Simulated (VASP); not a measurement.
# TlBi2 (P6/mmm) in VASP: notebook

TlBi2 is run at these levels: PBEsol; tasks: single point.

Program: VASP 6.6.1. These are calculated values, not measurements. Logs are shortened: lines on timing, memory, paths and dates and some standing lists are left out, and cuts for length are marked.

### Step 1. The cell of the first run

The structure is hexagonal, space group P6/mmm (No. 191). Conventional cell: a = 5.397 Å, b = 5.397 Å, c = 3.198 Å, α = 90.00°, β = 90.00°, γ = 120.00°. Within 4.2 Å of Tl (site symmetry 6/mmm) lie 2 Tl at 3.20 Å and 12 Bi at 3.50 Å. Within 4.1 Å of Bi (site symmetry -6m2) lie 5 Bi at 3.12 to 3.20 Å and 6 Tl at 3.50 Å.

### Step 2. Single point, PBEsol (26.89 Å³/atom)

Contents of INCAR:

```
  PREC = Accurate
  ENCUT = 520
  EDIFF = 1E-6
  ISMEAR = 0
  SIGMA = 0.1
  LREAL = F
  LASPH = T
  NELM = 60
  ALGO = Fast
  ISIF = 2
  LWAVE = F
  LCHARG = F
  GGA = PS
  NBANDS = 28
```

Contents of KPOINTS:

```
Automatic mesh
0
Gamma
  12 12 12
```

Contents of POSCAR:

```
TlBi2
1.0
    5.3966519547      0.0000000000      0.0000000000
   -2.6983259774      4.6736376882      0.0000000000
    0.0000000000      0.0000000000      3.1983798746
Tl Bi
1 2
Direct
    0.0000000000      0.0000000000      0.0000000000
    0.6666666667      0.3333333333      0.5000000000
    0.3333333333      0.6666666667      0.5000000000
```

Potentials or basis: VASP PAW PBE potentials, release 64 (Tl_d, Bi_d).

Started as:

```
cat potpaw_PBE.64/Tl_d/POTCAR potpaw_PBE.64/Bi_d/POTCAR > POTCAR
mpirun -np 1 vasp_std > vasp.out
```

OUTCAR:

```text
PREC = Accurate
   ENCUT = 520
   EDIFF = 1E-6
   ISMEAR = 0
   LREAL = F
   LASPH = T
   NELM = 60
   ISIF = 2
   GGA = PS

 ion  position               nearest neighbor table
   1  0.000  0.000  0.000-   2 3.50   3 3.50   2 3.50   3 3.50   2 3.50   2 3.50   3 3.50   3 3.50
                             2 3.50   2 3.50   3 3.50   3 3.50
   2  0.667  0.333  0.500-   3 3.12   3 3.12   3 3.12   1 3.50   1 3.50   1 3.50   1 3.50   1 3.50
                             1 3.50
   3  0.333  0.667  0.500-   2 3.12   2 3.12   2 3.12   1 3.50   1 3.50   1 3.50   1 3.50   1 3.50
                             1 3.50

  LATTYP: Found a hexagonal cell.
 ALAT       =     5.3966519547
 C/A-ratio  =     0.5926600236

  Lattice vectors:

 A1 = (   5.3966519547,   0.0000000000,   0.0000000000)
 A2 = (  -2.6983259774,   4.6736376882,   0.0000000000)
 A3 = (   0.0000000000,   0.0000000000,   3.1983798746)

Analysis of symmetry for initial positions (statically):
=====================================================================
 Subroutine PRICEL returns:
 Original cell was already a primitive cell.

 Routine SETGRP: Setting up the symmetry group for a
 hexagonal supercell.

 Subroutine GETGRP returns: Found 24 space group operations
 (whereof 24 operations were pure point group operations)
 out of a pool of 24 trial point group operations.

The static configuration has the point symmetry D_6h.

Analysis of symmetry for dynamics (positions and initial velocities):
=====================================================================
 Subroutine PRICEL returns:
 Original cell was already a primitive cell.

 Routine SETGRP: Setting up the symmetry group for a
 hexagonal supercell.

 Subroutine GETGRP returns: Found 24 space group operations
 (whereof 24 operations were pure point group operations)
 out of a pool of 24 trial point group operations.

The dynamic configuration has the point symmetry D_6h.

 Subroutine INISYM returns: Found 24 space group operations
 (whereof 24 operations are pure point group operations),
 and found     1 'primitive' translations

----------------------------------------------------------------------------------------

                                     Primitive cell

  volume of cell :      80.6695

[... 78 lines left out ...]
   NGX,Y,Z   is equivalent  to a cutoff of  12.32, 12.32, 12.47 a.u.
   NGXF,Y,Z  is equivalent  to a cutoff of  24.64, 24.64, 24.95 a.u.
 SYSTEM =  unknown system
   PREC   = accura    normal or accurate (medium, high low for compatibility)
   ISTART =      0    job   : 0-new  1-cont  2-samecut
   ICHARG =      2    charge: 1-file 2-atom 10-const
   ISPIN  =      1    spin polarized calculation?
   LNONCOLLINEAR =      F non collinear calculations
   LSORBIT =      F    spin-orbit coupling
   LASPH  =      T    aspherical Exc in radial PAW
   ENCUT  =  520.0 eV  38.22 Ry    6.18 a.u.  10.03 10.03  5.95*2*pi/ulx,y,z
   NELM   =     60;   NELMIN=  2; NELMDL= -5     # of ELM steps
   EDIFF  = 0.1E-05   stopping-criterion for ELM
   LREAL  =      F    real-space projection
[... 7 lines left out ...]
   TEBEG  =    0.0;   TEEND  =   0.0 temperature during run
   PSTRESS=    0.0 pullay stress
   NELECT =      43.0000    total number of electrons
   NUPDOWN=      -1.0000    fix difference up-down
   EMIN   =  10.00;   EMAX   =-10.00  energy-range for DOS
   EFERMI =   0.00;   METHOD = LEGACY
   ISMEAR =     0;   SIGMA  =   0.10  broadening in eV -4-tet -1-fermi 0-gaus
   EFERMI_NEDOS =   21; number of points for ismear=-14 and -15
   IALGO  =     68    algorithm
   IMIX   =      4    mixing-type and parameters
     AMIX     =   0.40;   BMIX     =  1.00
     AMIX_MAG =   1.60;   BMIX_MAG =  1.00
  volume/ion in A,a.u.               =      26.89       181.46
  Fermi-wavevector in a.u.,A,eV,Ry     =   1.327378  2.508380 23.972531  1.761931
  Thomas-Fermi vector in A             =   2.456694
   LORBIT       =      0    0 simple, 1 ext, 2 COOP (PROOUT), +10 PAW based schemes
   GGA     = PS    functional components
   LHFCALC =     F    Hartree Fock is set to
   AEXX    =    0.0000 exact exchange contribution
   IVDW    =     0    specifies the selected vdW correction
   LEPSILON=     F    determine dielectric tensor
   LRPA    =     F    only Hartree local field effects (RPA)
 non-spin polarized calculation
 RMM-DIIS sequential band-by-band and
 Gauss-broadening in eV      SIGMA  =   0.10
  energy-cutoff  :      520.00
  volume of cell :       80.67
 maximum number of plane-waves:      2194
   NGX = 21   NGY = 21   NGZ = 11

 number of electron      43.0000016 magnetization

 Free energy of the ion-electron system (eV)
  ---------------------------------------------------
  ext. energy  EPLUGINS =         0.00000000
  ---------------------------------------------------
  free energy    TOTEN  =       -11.06255539 eV

  energy without entropy =      -11.05478836  energy(sigma->0) =      -11.05867187

 E-fermi :   8.9194     XC(G=0): -10.9815

 val. band max:        8.9009397391   @ k =   0.5000  -0.0000   0.1667
 cond. band min:       8.9380702684   @ k =   0.2500   0.0833   0.4167
 fundamental gap:      0.0371305292
 Fermi energy:         8.9194461752

 k-point     1 :       0.0000    0.0000    0.0000
  band No.  band energies     occupation
      1     -14.3279      2.00000
      2     -14.1656      2.00000
      3     -14.1580      2.00000
      4     -14.1580      2.00000
      5     -14.0435      2.00000
      6     -14.0435      2.00000
[... 733 lines left out ...]
     27      16.2934      0.00000
     28      17.6327      0.00000

 [... further k-points ...]

------------------------ aborting loop because EDIFF is reached ----------------------------------------

  FORCE on cell =-STRESS in cart. coord.  units (eV):
  Direction    XX          YY          ZZ          XY          YZ          ZX
  --------------------------------------------------------------------------------------
  -------------------------------------------------------------------------------------
  Total        4.2094641      4.2094641      4.1429130     -0.0000000      0.0000000      0.0000000
  in kB       83.6041609     83.6041609     82.2823898     -0.0000000      0.0000000      0.0000000
  external PRESSURE =      83.1635705 kB  Pullay stress =       0.0000000 kB

 VOLUME and BASIS-vectors are now :
 -----------------------------------------------------------------------------
  energy-cutoff  :      520.00
  volume of cell :       80.67
      direct lattice vectors                 reciprocal lattice vectors
     5.396651955  0.000000000  0.000000000     0.185300073  0.106983047  0.000000000
    -2.698325977  4.673637688  0.000000000     0.000000000  0.213966094  0.000000000
     0.000000000  0.000000000  3.198379875     0.000000000  0.000000000  0.312658296

 POSITION                                       TOTAL-FORCE (eV/Angst)
 -----------------------------------------------------------------------------------
      0.00000      0.00000      0.00000         0.000000      0.000000      0.000000
      2.69833      1.55788      1.59919        -0.000000     -0.000000      0.000000
     -0.00000      3.11576      1.59919         0.000000      0.000000     -0.000000
 -----------------------------------------------------------------------------------
    total drift:                               -0.000000      0.000000      0.000000

  FREE ENERGIE OF THE ION-ELECTRON SYSTEM (eV)
  ---------------------------------------------------
  free  energy   TOTEN  =       -11.0625553879 eV

  energy  without entropy=      -11.0547883559  energy(sigma->0) =      -11.05867187
```

Wall time 4.1 min (1 thread of AMD EPYC 7R43 (Zen 3), shared host); peak memory 0.35 GiB.

Results:

```
Free energy            : -11.0626 eV
Pressure               : 8.3 GPa
Band gap on the k mesh : zero (an odd number of electrons rules out a gap without spin polarisation)
```

Caveat: the cell stands under pressure; the PAW data sets were made with another functional, which shifts forces and pressure a little; spin-orbit coupling is left out, which moves the levels of the heavy elements.

### Step 3. Single point, PBEsol (27.81 Å³/atom)

This run uses another cell than the first one, of 27.81 Å³/atom.

Contents of INCAR:

```
SYSTEM = TlBi2
PREC     = Accurate       ! precision mode
ENCUT    = 520            ! plane-wave cutoff, eV
EDIFF    = 1E-7           ! SCF threshold, eV
ISMEAR   = 0              ! smearing method
SIGMA    = 0.1            ! smearing width, eV
LREAL    = .FALSE.        ! projectors in reciprocal space
LASPH    = .TRUE.         ! aspherical terms in the spheres
NELM     = 60             ! most SCF steps
ALGO     = Fast           ! electronic algorithm
ISIF     = 2              ! what is computed and relaxed
LWAVE    = .FALSE.        ! write WAVECAR
LCHARG   = .FALSE.        ! write CHGCAR
GGA      = PS             ! functional
NBANDS   = 28             ! bands
```

Contents of KPOINTS:

```
regular mesh
0
G
  12 12 12
  0 0 0
```

Contents of POSCAR:

```
TlBi2
1.0
    5.4572935692      0.0000000000      0.0000000000
   -2.7286467846      4.7261548669      0.0000000000
    0.0000000000      0.0000000000      3.2343197353
Tl Bi
1 2
Direct
    0.0000000000      0.0000000000      0.0000000000
    0.6666666667      0.3333333333      0.5000000000
    0.3333333333      0.6666666667      0.5000000000
```

Potentials or basis: VASP PAW PBE potentials, release 64 (Tl_d, Bi_d).

Started as:

```
cat potpaw_PBE.64/Tl_d/POTCAR potpaw_PBE.64/Bi_d/POTCAR > POTCAR
mpirun -np 1 vasp_std > vasp.out
```

OUTCAR:

```text
SYSTEM = TlBi2
   PREC = Accurate
   ENCUT = 520
   EDIFF = 1E-7
   ISMEAR = 0
   LREAL = .FALSE.
   LASPH = .TRUE.
   NELM = 60
   ISIF = 2
   GGA = PS

 ion  position               nearest neighbor table
   1  0.000  0.000  0.000-   2 3.54   3 3.54   2 3.54   3 3.54   2 3.54   2 3.54   3 3.54   3 3.54
                             2 3.54   2 3.54   3 3.54   3 3.54
   2  0.667  0.333  0.500-   3 3.15   3 3.15   3 3.15   1 3.54   1 3.54   1 3.54   1 3.54   1 3.54
                             1 3.54
   3  0.333  0.667  0.500-   2 3.15   2 3.15   2 3.15   1 3.54   1 3.54   1 3.54   1 3.54   1 3.54
                             1 3.54

  LATTYP: Found a hexagonal cell.
 ALAT       =     5.4572935692
 C/A-ratio  =     0.5926600236

  Lattice vectors:

 A1 = (   5.4572935692,   0.0000000000,   0.0000000000)
 A2 = (  -2.7286467846,   4.7261548669,   0.0000000000)
 A3 = (   0.0000000000,   0.0000000000,   3.2343197353)

Analysis of symmetry for initial positions (statically):
=====================================================================
 Subroutine PRICEL returns:
 Original cell was already a primitive cell.

 Routine SETGRP: Setting up the symmetry group for a
 hexagonal supercell.

 Subroutine GETGRP returns: Found 24 space group operations
 (whereof 24 operations were pure point group operations)
 out of a pool of 24 trial point group operations.

The static configuration has the point symmetry D_6h.

Analysis of symmetry for dynamics (positions and initial velocities):
=====================================================================
 Subroutine PRICEL returns:
 Original cell was already a primitive cell.

 Routine SETGRP: Setting up the symmetry group for a
 hexagonal supercell.

 Subroutine GETGRP returns: Found 24 space group operations
 (whereof 24 operations were pure point group operations)
 out of a pool of 24 trial point group operations.

The dynamic configuration has the point symmetry D_6h.

 Subroutine INISYM returns: Found 24 space group operations
 (whereof 24 operations are pure point group operations),
 and found     1 'primitive' translations

----------------------------------------------------------------------------------------

                                     Primitive cell

  volume of cell :      83.4196

  direct lattice vectors                    reciprocal lattice vectors
     5.457293569  0.000000000  0.000000000     0.183241013  0.105794248  0.000000000
    -2.728646785  4.726154867  0.000000000     0.000000000  0.211588496  0.000000000
     0.000000000  0.000000000  3.234319735     0.000000000  0.000000000  0.309184027

  length of vectors
     5.457293569  5.457293569  3.234319735     0.211588496  0.211588496  0.309184027

  position of ions in fractional coordinates (direct lattice)
     0.000000000  0.000000000  0.000000000
     0.666666667  0.333333333  0.500000000
     0.333333333  0.666666667  0.500000000

  ion indices of the primitive-cell ions
   primitive index   ion index
                 1           1
                 2           2
                 3           3

----------------------------------------------------------------------------------------

 KPOINTS: regular mesh

Automatic generation of k-mesh.
 Grid dimensions read from file:
 generate k-points for:   12   12   12

 Generating k-lattice:

  Cartesian coordinates                     Fractional coordinates (reciprocal lattice)
     0.015270084  0.008816187  0.000000000     0.083333333 -0.000000000  0.000000000
     0.000000000  0.017632375  0.000000000     0.000000000  0.083333333  0.000000000
     0.000000000  0.000000000  0.025765336     0.000000000  0.000000000  0.083333333

  Length of vectors
     0.017632375  0.017632375  0.025765336

  Shift w.r.t. Gamma in fractional coordinates (k-lattice)
     0.000000000  0.000000000  0.000000000

 Subroutine IBZKPT returns following result:
 ===========================================

 Found    133 irreducible k-points:

 Following reciprocal coordinates:
            Coordinates               Weight
  0.000000  0.000000  0.000000      1.000000
  0.083333  0.000000  0.000000      6.000000
  0.166667  0.000000  0.000000      6.000000
  0.250000  0.000000  0.000000      6.000000
  0.333333  0.000000  0.000000      6.000000
  0.416667  0.000000  0.000000      6.000000
[... 16 lines left out ...]
  0.250000  0.000000  0.083333     12.000000
  0.333333  0.000000  0.083333     12.000000
 [... further k-points ...]
   k-points           NKPTS =    133   k-points in BZ     NKDIM =    133   number of bands    NBANDS=     28
   number of dos      NEDOS =    301   number of ions     NIONS =      3
   total plane-waves  NPLWV =  42336
   dimension x,y,z NGX =    42 NGY =   42 NGZ =   24
   dimension x,y,z NGXF=    84 NGYF=   84 NGZF=   48
   ions per type =               1   2
   NGX,Y,Z   is equivalent  to a cutoff of  12.79, 12.79, 12.34 a.u.
   NGXF,Y,Z  is equivalent  to a cutoff of  25.59, 25.59, 24.67 a.u.
 SYSTEM =  TlBi2
   PREC   = accura    normal or accurate (medium, high low for compatibility)
   ISTART =      0    job   : 0-new  1-cont  2-samecut
   ICHARG =      2    charge: 1-file 2-atom 10-const
   ISPIN  =      1    spin polarized calculation?
   LNONCOLLINEAR =      F non collinear calculations
   LSORBIT =      F    spin-orbit coupling
   LASPH  =      T    aspherical Exc in radial PAW
   ENCUT  =  520.0 eV  38.22 Ry    6.18 a.u.  10.15 10.15  6.01*2*pi/ulx,y,z
   NELM   =     60;   NELMIN=  2; NELMDL= -5     # of ELM steps
   EDIFF  = 0.1E-06   stopping-criterion for ELM
   LREAL  =      F    real-space projection
   EDIFFG = 0.1E-05   stopping-criterion for IOM
   NSW    =      0    number of steps for IOM
   IBRION =     -1    ionic relax: 0-MD 1-quasi-New 2-CG
   NFREE  =      0    steps in history (QN), initial steepest desc. (CG)
   ISIF   =      2    stress and relaxation
   ISYM   =      2    0-nonsym 1-usesym 2-fastsym
   POTIM  = 0.5000    time-step for ionic-motion
   TEBEG  =    0.0;   TEEND  =   0.0 temperature during run
   PSTRESS=    0.0 pullay stress
   NELECT =      43.0000    total number of electrons
   NUPDOWN=      -1.0000    fix difference up-down
   EMIN   =  10.00;   EMAX   =-10.00  energy-range for DOS
   EFERMI =   0.00;   METHOD = LEGACY
   ISMEAR =     0;   SIGMA  =   0.10  broadening in eV -4-tet -1-fermi 0-gaus
   EFERMI_NEDOS =   21; number of points for ismear=-14 and -15
   IALGO  =     68    algorithm
   IMIX   =      4    mixing-type and parameters
     AMIX     =   0.40;   BMIX     =  1.00
     AMIX_MAG =   1.60;   BMIX_MAG =  1.00
  volume/ion in A,a.u.               =      27.81       187.65
  Fermi-wavevector in a.u.,A,eV,Ry     =   1.312628  2.480507 23.442724  1.722992
  Thomas-Fermi vector in A             =   2.443007
   LORBIT       =      0    0 simple, 1 ext, 2 COOP (PROOUT), +10 PAW based schemes
   GGA     = PS    functional components
   LHFCALC =     F    Hartree Fock is set to
   AEXX    =    0.0000 exact exchange contribution
   IVDW    =     0    specifies the selected vdW correction
   LEPSILON=     F    determine dielectric tensor
   LRPA    =     F    only Hartree local field effects (RPA)
 non-spin polarized calculation
 RMM-DIIS sequential band-by-band and
 Gauss-broadening in eV      SIGMA  =   0.10
  energy-cutoff  :      520.00
  volume of cell :       83.42
 maximum number of plane-waves:      2268
 NGX is ok and might be reduce to    42
   NGX = 21   NGY = 21   NGZ = 13

 number of electron      43.0000023 magnetization

 Free energy of the ion-electron system (eV)
  ---------------------------------------------------
  ext. energy  EPLUGINS =         0.00000000
  ---------------------------------------------------
  free energy    TOTEN  =       -11.18316471 eV

  energy without entropy =      -11.17482264  energy(sigma->0) =      -11.17899367

 E-fermi :   8.4665     XC(G=0): -10.8121

 val. band max:        8.4573604243   @ k =   0.0833   0.0000   0.3333
 cond. band min:       8.4707243293   @ k =   0.0833   0.0833   0.4167
 fundamental gap:      0.0133639050
 Fermi energy:         8.4665139128

 k-point     1 :       0.0000    0.0000    0.0000
  band No.  band energies     occupation
      1     -14.7069      2.00000
      2     -14.5593      2.00000
      3     -14.5566      2.00000
      4     -14.5566      2.00000
      5     -14.4523      2.00000
      6     -14.4523      2.00000
[... 733 lines left out ...]
     27      15.6766      0.00000
     28      17.1097      0.00000

 [... further k-points ...]

------------------------ aborting loop because EDIFF is reached ----------------------------------------

  FORCE on cell =-STRESS in cart. coord.  units (eV):
  Direction    XX          YY          ZZ          XY          YZ          ZX
  --------------------------------------------------------------------------------------
  -------------------------------------------------------------------------------------
  Total        2.9373791      2.9373791      2.9062394     -0.0000000      0.0000000      0.0000000
  in kB       56.4160101     56.4160101     55.8179331     -0.0000000      0.0000000      0.0000000
  external PRESSURE =      56.2166511 kB  Pullay stress =       0.0000000 kB

 VOLUME and BASIS-vectors are now :
 -----------------------------------------------------------------------------
  energy-cutoff  :      520.00
  volume of cell :       83.42
      direct lattice vectors                 reciprocal lattice vectors
     5.457293569  0.000000000  0.000000000     0.183241013  0.105794248  0.000000000
    -2.728646785  4.726154867  0.000000000     0.000000000  0.211588496  0.000000000
     0.000000000  0.000000000  3.234319735     0.000000000  0.000000000  0.309184027

 POSITION                                       TOTAL-FORCE (eV/Angst)
 -----------------------------------------------------------------------------------
      0.00000      0.00000      0.00000        -0.000000      0.000000     -0.000000
      2.72865      1.57538      1.61716         0.000000      0.000000      0.000000
     -0.00000      3.15077      1.61716        -0.000000      0.000000     -0.000000
 -----------------------------------------------------------------------------------
    total drift:                               -0.000000      0.000000     -0.000000

  FREE ENERGIE OF THE ION-ELECTRON SYSTEM (eV)
  ---------------------------------------------------
  free  energy   TOTEN  =       -11.1831647080 eV

  energy  without entropy=      -11.1748226354  energy(sigma->0) =      -11.17899367
```

Wall time 5.2 min (1 thread of AMD EPYC 7R43 (Zen 3), shared host); peak memory 0.36 GiB.

What came out:

* Free energy: -11.1832 eV
* Pressure: 5.6 GPa
* Band gap on the k mesh: zero (an odd number of electrons rules out a gap without spin polarisation)

Caveat: the cell stands under pressure; the PAW data sets were made with another functional, which shifts forces and pressure a little; spin-orbit coupling is left out, which moves the levels of the heavy elements.

[end of part 1 of 2]

The gap in the log of VASP goes by the Fermi energy; the results here count the filled bands.